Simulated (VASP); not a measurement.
# YB6 with LDA: from relaxation to properties, part 2 of 6

Wanted: the relaxed cell of YB6 and its properties. The start is a cell from a database of measured crystal structures.

VASP 6.6.1; LDA; plane waves and PAW (Y_sv, B).

Still holding for the runs below: This run has no spin polarisation. Its electron count is odd, so without a moment it is a metal by construction.

So far. Step 2 (Full relaxation (LDA)): It ends with forces under 0.001 eV/Å and a pressure of 0.01 GPa. The volume lies -5.0 % from that of the database's start, which holds the thermal and zero-point expansion of its experiment. LDA is known to overbind.

The database entry behind the starting cell differs from later determinations by our own check (about 0.3 % long, ideal inner coordinate), so it need not match the best structure at ambient conditions.

## 3. Second relaxation

A relaxation keeps the plane waves of the cell it began with, so it is repeated from the new cell, on a basis made for it.

The input, INCAR:

```
SYSTEM = YB6
PREC = Accurate
ENCUT = 420
EDIFF = 1E-06
NELM = 100
ISMEAR = 0
SIGMA = 0.05
LREAL = .FALSE.
ALGO = Normal
GGA = CA
NBANDS = 21
LASPH = .TRUE.
LORBIT = 11
LWAVE = .FALSE.
LCHARG = .FALSE.
KPAR = 4
IBRION = 2
NSW = 60
ISIF = 3
EDIFFG = -0.01
```

The input, POSCAR:

```
YB6
1.0
    4.0430313235      0.0000000000      0.0000000000
    0.0000000000      4.0430313235      0.0000000000
    0.0000000000      0.0000000000      4.0430313235
Y B
1 6
Direct
    0.0000000000      0.0000000000      0.0000000000
    0.1990281892      0.5000000000      0.5000000000
    0.5000000000      0.1990281892      0.5000000000
    0.8009718108      0.5000000000      0.5000000000
    0.5000000000      0.8009718108      0.5000000000
    0.5000000000      0.5000000000      0.1990281892
    0.5000000000      0.5000000000      0.8009718108
```

The input, KPOINTS:

```
Automatic mesh
0
Gamma
6 6 6
0 0 0
```

PAW data sets: Y_sv and B (LDA family, release 64).

The run is started by

```bash
$ mpirun -np 4 vasp_std
```

Output:

```text
[... set-up lines as in an earlier step ...]
 entering main loop
       N       E                     dE             d eps       ncg     rms          rms(c)
DAV:   1     0.690709597679E+02    0.69071E+02   -0.12491E+04   840   0.109E+03
DAV:   2    -0.601874396406E+02   -0.12926E+03   -0.12542E+03  1105   0.237E+02
DAV:   3    -0.643299120232E+02   -0.41425E+01   -0.40556E+01  1296   0.373E+01
DAV:   4    -0.644086130797E+02   -0.78701E-01   -0.78530E-01  1147   0.432E+00
DAV:   5    -0.644104206605E+02   -0.18076E-02   -0.18067E-02  1161   0.605E-01    0.156E+01
DAV:   6    -0.555699183857E+02    0.88405E+01   -0.14005E+01  1079   0.230E+01    0.140E+01
DAV:   7    -0.546418425446E+02    0.92808E+00   -0.72221E+00  1160   0.123E+01    0.130E+01
DAV:   8    -0.550878681922E+02   -0.44603E+00   -0.36093E+00   996   0.987E+00    0.438E+00
DAV:   9    -0.546027271611E+02    0.48514E+00   -0.17618E+00  1020   0.665E+00    0.332E-01
DAV:  10    -0.546124130800E+02   -0.96859E-02   -0.12127E-01  1068   0.164E+00    0.942E-01
DAV:  11    -0.546125366519E+02   -0.12357E-03   -0.23536E-03  1082   0.239E-01    0.494E-01
DAV:  12    -0.546121869632E+02    0.34969E-03   -0.75374E-04  1050   0.152E-01    0.223E-01
DAV:  13    -0.546121442771E+02    0.42686E-04   -0.18779E-04  1051   0.802E-02    0.442E-02
DAV:  14    -0.546121453557E+02   -0.10786E-05   -0.11237E-05  1081   0.189E-02    0.287E-02
DAV:  15    -0.546121439812E+02    0.13745E-05   -0.60588E-06  1093   0.125E-02    0.740E-03
DAV:  16    -0.546121439258E+02    0.55405E-07   -0.63517E-07   595   0.451E-03
   1 F= -.54612144E+02 E0= -.54611515E+02  d E =-.546121E+02
 curvature:   0.00 expect dE= 0.000E+00 dE for cont linesearch  0.000E+00
 trial: gam= 0.00000 g(F)=  0.786E-07 g(S)=  0.282E-09 ort = 0.000E+00 (trialstep = 0.100E+01)
 search vector abs. value=  0.790E-07
 reached required accuracy - stopping structural energy minimisation
```

The job ended after 6.2 s (4 MPI ranks of Intel Xeon 6975P-C (Granite Rapids), shared host; peak memory 0.57 GiB; 21 s of CPU time).

OUTCAR, selected parts (step 3):

```text
  LATTYP: Found a simple cubic cell.
 ALAT       =     4.0430313235

The static configuration has the point symmetry O_h .

 Found     20 irreducible k-points:

   ENCUT  =  420.0 eV  30.87 Ry    5.56 a.u.   6.76  6.76  6.76*2*pi/ulx,y,z

   NELECT =      29.0000    total number of electrons

 E-fermi :   6.8346

 k-point     1 :       0.0000    0.0000    0.0000
  band No.  band energies     occupation
    ...
     10      -0.2440      2.00000
     11      -0.2440      2.00000
     12       4.7622      2.00000
     13       4.7622      2.00000
     14       4.7622      2.00000
     15       7.8491      0.00000
     16       7.8491      0.00000
     17       7.9268      0.00000
     18       7.9268      0.00000
     19       7.9268      0.00000
    ...

 k-point     2 :       0.1667    0.0000    0.0000
  band No.  band energies     occupation
    ...
     11       0.9761      2.00000
     12       4.0819      2.00000
     13       4.0819      2.00000
     14       4.8980      2.00000
     15       6.0417      2.00000
     16       8.1075      0.00000
     17       8.6907      0.00000
     18       8.6907      0.00000
     19       9.5216      0.00000
     20       9.6655      0.00000
    ...

  Total       -0.0001168     -0.0001168     -0.0001168      0.0000000      0.0000000     -0.0000000
  in kB       -0.0028304     -0.0028304     -0.0028304      0.0000000      0.0000000     -0.0000000
  external PRESSURE =      -0.0028304 kB  Pullay stress =       0.0000000 kB

  energy-cutoff  :      420.00
  volume of cell :       66.09
      direct lattice vectors                 reciprocal lattice vectors
     4.043031324  0.000000000  0.000000000     0.247339167  0.000000000  0.000000000
     0.000000000  4.043031324  0.000000000     0.000000000  0.247339167  0.000000000
     0.000000000  0.000000000  4.043031324     0.000000000  0.000000000  0.247339167

 POSITION                                       TOTAL-FORCE (eV/Angst)
 -----------------------------------------------------------------------------------
      0.00000      0.00000      0.00000        -0.000000      0.000000      0.000000
      0.80468      2.02152      2.02152        -0.000521      0.000000      0.000000
      2.02152      0.80468      2.02152        -0.000000     -0.000521      0.000000
      3.23835      2.02152      2.02152         0.000521      0.000000      0.000000
      2.02152      3.23835      2.02152        -0.000000      0.000521      0.000000
      2.02152      2.02152      0.80468         0.000000      0.000000     -0.000521
      2.02152      2.02152      3.23835         0.000000      0.000000      0.000521
 -----------------------------------------------------------------------------------
    total drift:                                0.000000     -0.000000     -0.000000

  FREE ENERGIE OF THE ION-ELECTRON SYSTEM (eV)
  ---------------------------------------------------
  free  energy   TOTEN  =       -54.6121439258 eV

  energy  without entropy=      -54.6108852447  energy(sigma->0) =      -54.61151459

 total charge
# of ion       s       p       d       f       tot
--------------------------------------------------
    1        2.107   6.205   0.943   0.061   9.315
    2        0.707   1.448   0.000   0.000   2.155
    3        0.707   1.448   0.000   0.000   2.155
    4        0.707   1.448   0.000   0.000   2.155
    5        0.707   1.448   0.000   0.000   2.155
    6        0.707   1.448   0.000   0.000   2.155
    7        0.707   1.448   0.000   0.000   2.155
--------------------------------------------------
tot          6.350  14.893   0.943   0.061  22.247

[... 5 parts as in an earlier step ...]

[... 6 further parts left out ...]
```

CONTCAR:

```
YB6
   1.00000000000000
     4.0430313235000002    0.0000000000000000    0.0000000000000000
     0.0000000000000000    4.0430313235000002    0.0000000000000000
     0.0000000000000000    0.0000000000000000    4.0430313235000002
  Y               B
     1     6
Direct
     0.0000000000000000    0.0000000000000000    0.0000000000000000
     0.1990281891999999    0.5000000000000000    0.5000000000000000
     0.5000000000000000    0.1990281891999999    0.5000000000000000
     0.8009718108000001    0.5000000000000000    0.5000000000000000
     0.5000000000000000    0.8009718108000001    0.5000000000000000
     0.5000000000000000    0.5000000000000000    0.1990281891999999
     0.5000000000000000    0.5000000000000000    0.8009718108000001
```

Little changed from the start: no atom moved by 0.005 Å and no cell edge by 0.1 %.

Numbers from this step:

```yaml
free_energy_toten: -54.6121 eV
energy_at_zero_smearing: -54.6115 eV
pressure: -2.83e-4 GPa
scf_cycles_over_all_ionic_steps: 16
```

It ends with a largest force of 0.001 eV/Å and a pressure of 0.00 GPa. The volume moved by under 0.01 %: the run met its threshold at the first step.

## 4. Density, ELF and potential (LDA)

The relaxed cell gets a fresh self-consistent run, on a basis set for its own volume, to fix the density and to check the remaining stress.

Edit INCAR of step 3 so:

```diff
@@ -14,7 +14,5 @@
 LWAVE = .FALSE.
-LCHARG = .FALSE.
-KPAR = 4
-IBRION = 2
-NSW = 60
-ISIF = 3
-EDIFFG = -0.01
+LCHARG = .TRUE.
+ISIF = 2
+LELF = .TRUE.
+LVHAR = .TRUE.
```

POSCAR is that of step 3.

KPOINTS is that of step 3.

The run is started by

```bash
$ mpirun -np 4 vasp_std
```

Output:

```text
[banner, memory and clock lines left out]
running    4 mpi-ranks, on    1 nodes
 distrk:  each k-point on    4 cores,    1 groups
 distr:  one band on    1 cores,    4 groups

 POSCAR found type information on POSCAR Y B
 POSCAR found :  2 types and       7 ions
 LDA part: xc-table for (Slater(with rela. corr.)+CA(PZ))
 , standard interpolation
|                                                                             |
|           W    W    AA    RRRRR   N    N  II  N    N   GGGG   !!!           |
|           W    W   A  A   R    R  NN   N  II  NN   N  G    G  !!!           |
|           W    W  A    A  R    R  N N  N  II  N N  N  G       !!!           |
|           W WW W  AAAAAA  RRRRR   N  N N  II  N  N N  G  GGG   !            |
|           WW  WW  A    A  R   R   N   NN  II  N   NN  G    G                |
|           W    W  A    A  R    R  N    N  II  N    N   GGGG   !!!           |
|                                                                             |
|     The number of bands has been changed from the values supplied in        |
|     The orbitals not found in the WAVECAR file will be initialized with     |
|     random numbers, which is usually adequate. For correlated               |
|     calculations, however, you should redo the groundstate calculation.     |
|     I found NBANDS = 21. Now, NBANDS = 24.                                  |
|                                                                             |

 POSCAR, INCAR and KPOINTS ok, starting setup
 FFT: planning ... GRIDC
 FFT: planning ... GRID_SOFT
 FFT: planning ... GRID
 WAVECAR not read
 entering main loop
       N       E                     dE             d eps       ncg     rms          rms(c)
DAV:   1     0.633935882381E+02    0.63394E+02   -0.12145E+04   960   0.956E+02
DAV:   2    -0.600598243029E+02   -0.12345E+03   -0.11845E+03  1272   0.223E+02
DAV:   3    -0.643326497551E+02   -0.42728E+01   -0.42464E+01  1448   0.346E+01
DAV:   4    -0.644087215179E+02   -0.76072E-01   -0.76012E-01  1296   0.413E+00
DAV:   5    -0.644104511650E+02   -0.17296E-02   -0.17296E-02  1392   0.527E-01    0.156E+01
DAV:   6    -0.555877540395E+02    0.88227E+01   -0.94860E+00  1120   0.202E+01    0.138E+01
DAV:   7    -0.546470773272E+02    0.94068E+00   -0.51096E+00  1216   0.108E+01    0.128E+01
DAV:   8    -0.552627244700E+02   -0.61565E+00   -0.33087E+00  1080   0.946E+00    0.628E+00
DAV:   9    -0.546079019883E+02    0.65482E+00   -0.16495E+00  1032   0.687E+00    0.425E-01
DAV:  10    -0.546142788539E+02   -0.63769E-02   -0.10789E-01  1184   0.165E+00    0.154E+00
DAV:  11    -0.546137163088E+02    0.56255E-03   -0.16393E-03  1152   0.229E-01    0.951E-01
DAV:  12    -0.546121455664E+02    0.15707E-02   -0.44283E-03  1096   0.341E-01    0.198E-01
DAV:  13    -0.546121459576E+02   -0.39117E-06   -0.39120E-04  1152   0.100E-01    0.730E-02
DAV:  14    -0.546121453219E+02    0.63570E-06   -0.36321E-06  1216   0.108E-02
   1 F= -.54612145E+02 E0= -.54611516E+02  d E =-.125872E-02
```

It took 6.2 s on 4 MPI ranks; peak memory 0.43 GiB; 21 s of CPU time.

From OUTCAR (step 4):

```text
The static configuration has the point symmetry O_h .

 Found     20 irreducible k-points:

   k-points           NKPTS =     20   k-points in BZ     NKDIM =     20   number of bands    NBANDS=     24

   NELECT =      29.0000    total number of electrons

 E-fermi :   6.8346

 k-point     1 :       0.0000    0.0000    0.0000
  band No.  band energies     occupation
    ...
     10      -0.2442      2.00000
     11      -0.2442      2.00000
     12       4.7623      2.00000
     13       4.7623      2.00000
     14       4.7623      2.00000
     15       7.8492      0.00000
     16       7.8492      0.00000
     17       7.9267      0.00000
     18       7.9267      0.00000
     19       7.9267      0.00000
    ...

 k-point     2 :       0.1667    0.0000    0.0000
  band No.  band energies     occupation
    ...
     11       0.9762      2.00000
     12       4.0819      2.00000
     13       4.0819      2.00000
     14       4.8981      2.00000
     15       6.0416      2.00000
     16       8.1076      0.00000
     17       8.6906      0.00000
     18       8.6906      0.00000
     19       9.5218      0.00000
     20       9.6656      0.00000
    ...

  Total        0.0020777      0.0020777      0.0020777     -0.0000000     -0.0000000      0.0000000
  in kB        0.0503709      0.0503709      0.0503709     -0.0000000     -0.0000000      0.0000000
  external PRESSURE =       0.0503709 kB  Pullay stress =       0.0000000 kB

 POSITION                                       TOTAL-FORCE (eV/Angst)
 -----------------------------------------------------------------------------------
      0.00000      0.00000      0.00000        -0.000000      0.000000      0.000000
      0.80468      2.02152      2.02152        -0.002616      0.000000     -0.000000
      2.02152      0.80468      2.02152        -0.000000     -0.002616     -0.000000
      3.23835      2.02152      2.02152         0.002616     -0.000000      0.000000
      2.02152      3.23835      2.02152        -0.000000      0.002616     -0.000000
      2.02152      2.02152      0.80468        -0.000000      0.000000     -0.002616
      2.02152      2.02152      3.23835        -0.000000     -0.000000      0.002616
 -----------------------------------------------------------------------------------
    total drift:                                0.000000     -0.000000     -0.000000

  FREE ENERGIE OF THE ION-ELECTRON SYSTEM (eV)
  ---------------------------------------------------
  free  energy   TOTEN  =       -54.6121453219 eV

  energy  without entropy=      -54.6108866024  energy(sigma->0) =      -54.61151596

[... 8 parts as in an earlier step ...]

[... 5 further parts left out ...]
```

Numbers from this step:

- SCF cycles: 14
- bands: 24
- pressure: 0.005037 GPa

Valence electrons inside each PAW sphere by angular momentum. Sphere charges, by row:

| atom | s (e) | p (e) | d (e) | f (e) | tot (e) |
| --- | --- | --- | --- | --- | --- |
| Y1 | 2.107 | 6.205 | 0.943 | 0.061 | 9.315 |
| B2 | 0.707 | 1.448 | 0 | 0 | 2.155 |
| B3 | 0.707 | 1.448 | 0 | 0 | 2.155 |
| B4 | 0.707 | 1.448 | 0 | 0 | 2.155 |
| B5 | 0.707 | 1.448 | 0 | 0 | 2.155 |
| B6 | 0.707 | 1.448 | 0 | 0 | 2.155 |
| B7 | 0.707 | 1.448 | 0 | 0 | 2.155 |

Electrostatic potential energy in the ac plane at fractional y = 0.500, with atoms of B within 0.2 Å of it. With pseudopotentials it is smooth inside the atoms' cores, unlike the true potential.

Ten even steps from '_' (-30 eV) to '@' (1 eV), each cell a mean:
```
@@@@@@@@%%**::..--##@@@@@@@@
@@@@@@@@##::__::__==%%@@@@@@
@@@@@@@@##__==@@..::%%@@@@@@
@@@@%%%%##::__::__==%%%%%%@@
%%**--::++++::..==**==::==##
**::______++##****==__..__--
++__**%%__--####**..::@@::..
**__::--__==######::__==__::
%%++....--**==--++++::__::**
@@%%####**--______++######%%
@@@@@@%%##..--%%__::%%@@@@@@
@@@@@@@@##..::**__--%%@@@@@@
@@@@@@@@%%++____::**@@@@@@@@
@@@@@@@@@@%%**++**%%@@@@@@@@
```
Columns run along a (4.0 Å; values clipped at the 3rd and 97th percentile), rows up along c (4.0 Å). Atoms in or near the plane, at fractional coordinates: B at (0.20, 0.50), B at (0.80, 0.50), B at (0.50, 0.20), B at (0.50, 0.80).

Valence density in the ac plane at fractional y = 0.500, with atoms of B within 0.2 Å of it. It is the smooth field of the valence electrons, not physical close to the nuclei.

Ten even steps from '0' (0.1 e/Å³) to '9' (1.1 e/Å³), each cell a mean:
```
00012589741000
00013577642100
00124554553210
12235776764321
44557777776544
77667765677567
99547754576479
88657755677578
55567777777555
22346777775432
11124654653211
00013565652100
00012589742000
00012589741000
```
Columns run along a (4.0 Å), rows up along c (4.0 Å). Atoms in or near the plane, at fractional coordinates: B at (0.20, 0.50), B at (0.80, 0.50), B at (0.50, 0.20), B at (0.50, 0.80).

ELF in the ac plane at fractional y = 0.500, with atoms of B within 0.2 Å of it. It is the smooth field of the valence electrons, not physical close to the nuclei.

Ten even steps from '_' (0.02) to '@' (0.94), each cell a mean:
```
....::--**##%%%%%%##++--....
....::==++++----==++++--::..
----==++**==____..++**++----
++++++**%%**::..==####**++++
%%##==++%%##++==**%%##++++##
@@##::::++**==--++**==..==%%
@@##____::==--::--==..__--%%
@@##..__==++----==++::__--%%
%%##==++####++==**##**==++##
##**++**%%##==::++%%%%**++**
----==****++____::++**++==--
::::--==++==..__::==++==::::
....::--**##########++--....
__..::--##%%@@@@@@%%++--....
```
Columns run along a (4.0 Å), rows up along c (4.0 Å). Atoms in or near the plane, at fractional coordinates: B at (0.20, 0.50), B at (0.80, 0.50), B at (0.50, 0.20), B at (0.50, 0.80).

In this run the pressure is 0.01 GPa, small enough to go on.

(Continued in part 3 of 6.)

[Lines on the potential files, build, host, timing and source positions are cut from VASP's logs without a mark.]

[Logs are printed without paths, hosts, clocks, repeated set-up lines and the standing remarks that a program may print on its own settings, such as how far it seeks lower states.]

[Hosts, paths, dates, database ids (printed as entryN), source tags and the programs' standing remarks are cut or masked in the printed files.]

[A measured line is paired with the nearest computed mode of its activity, which favours agreement.]

[In band tables of VASP the shares of atoms and orbitals are scaled to a sum of 1 inside the atoms' spheres.]
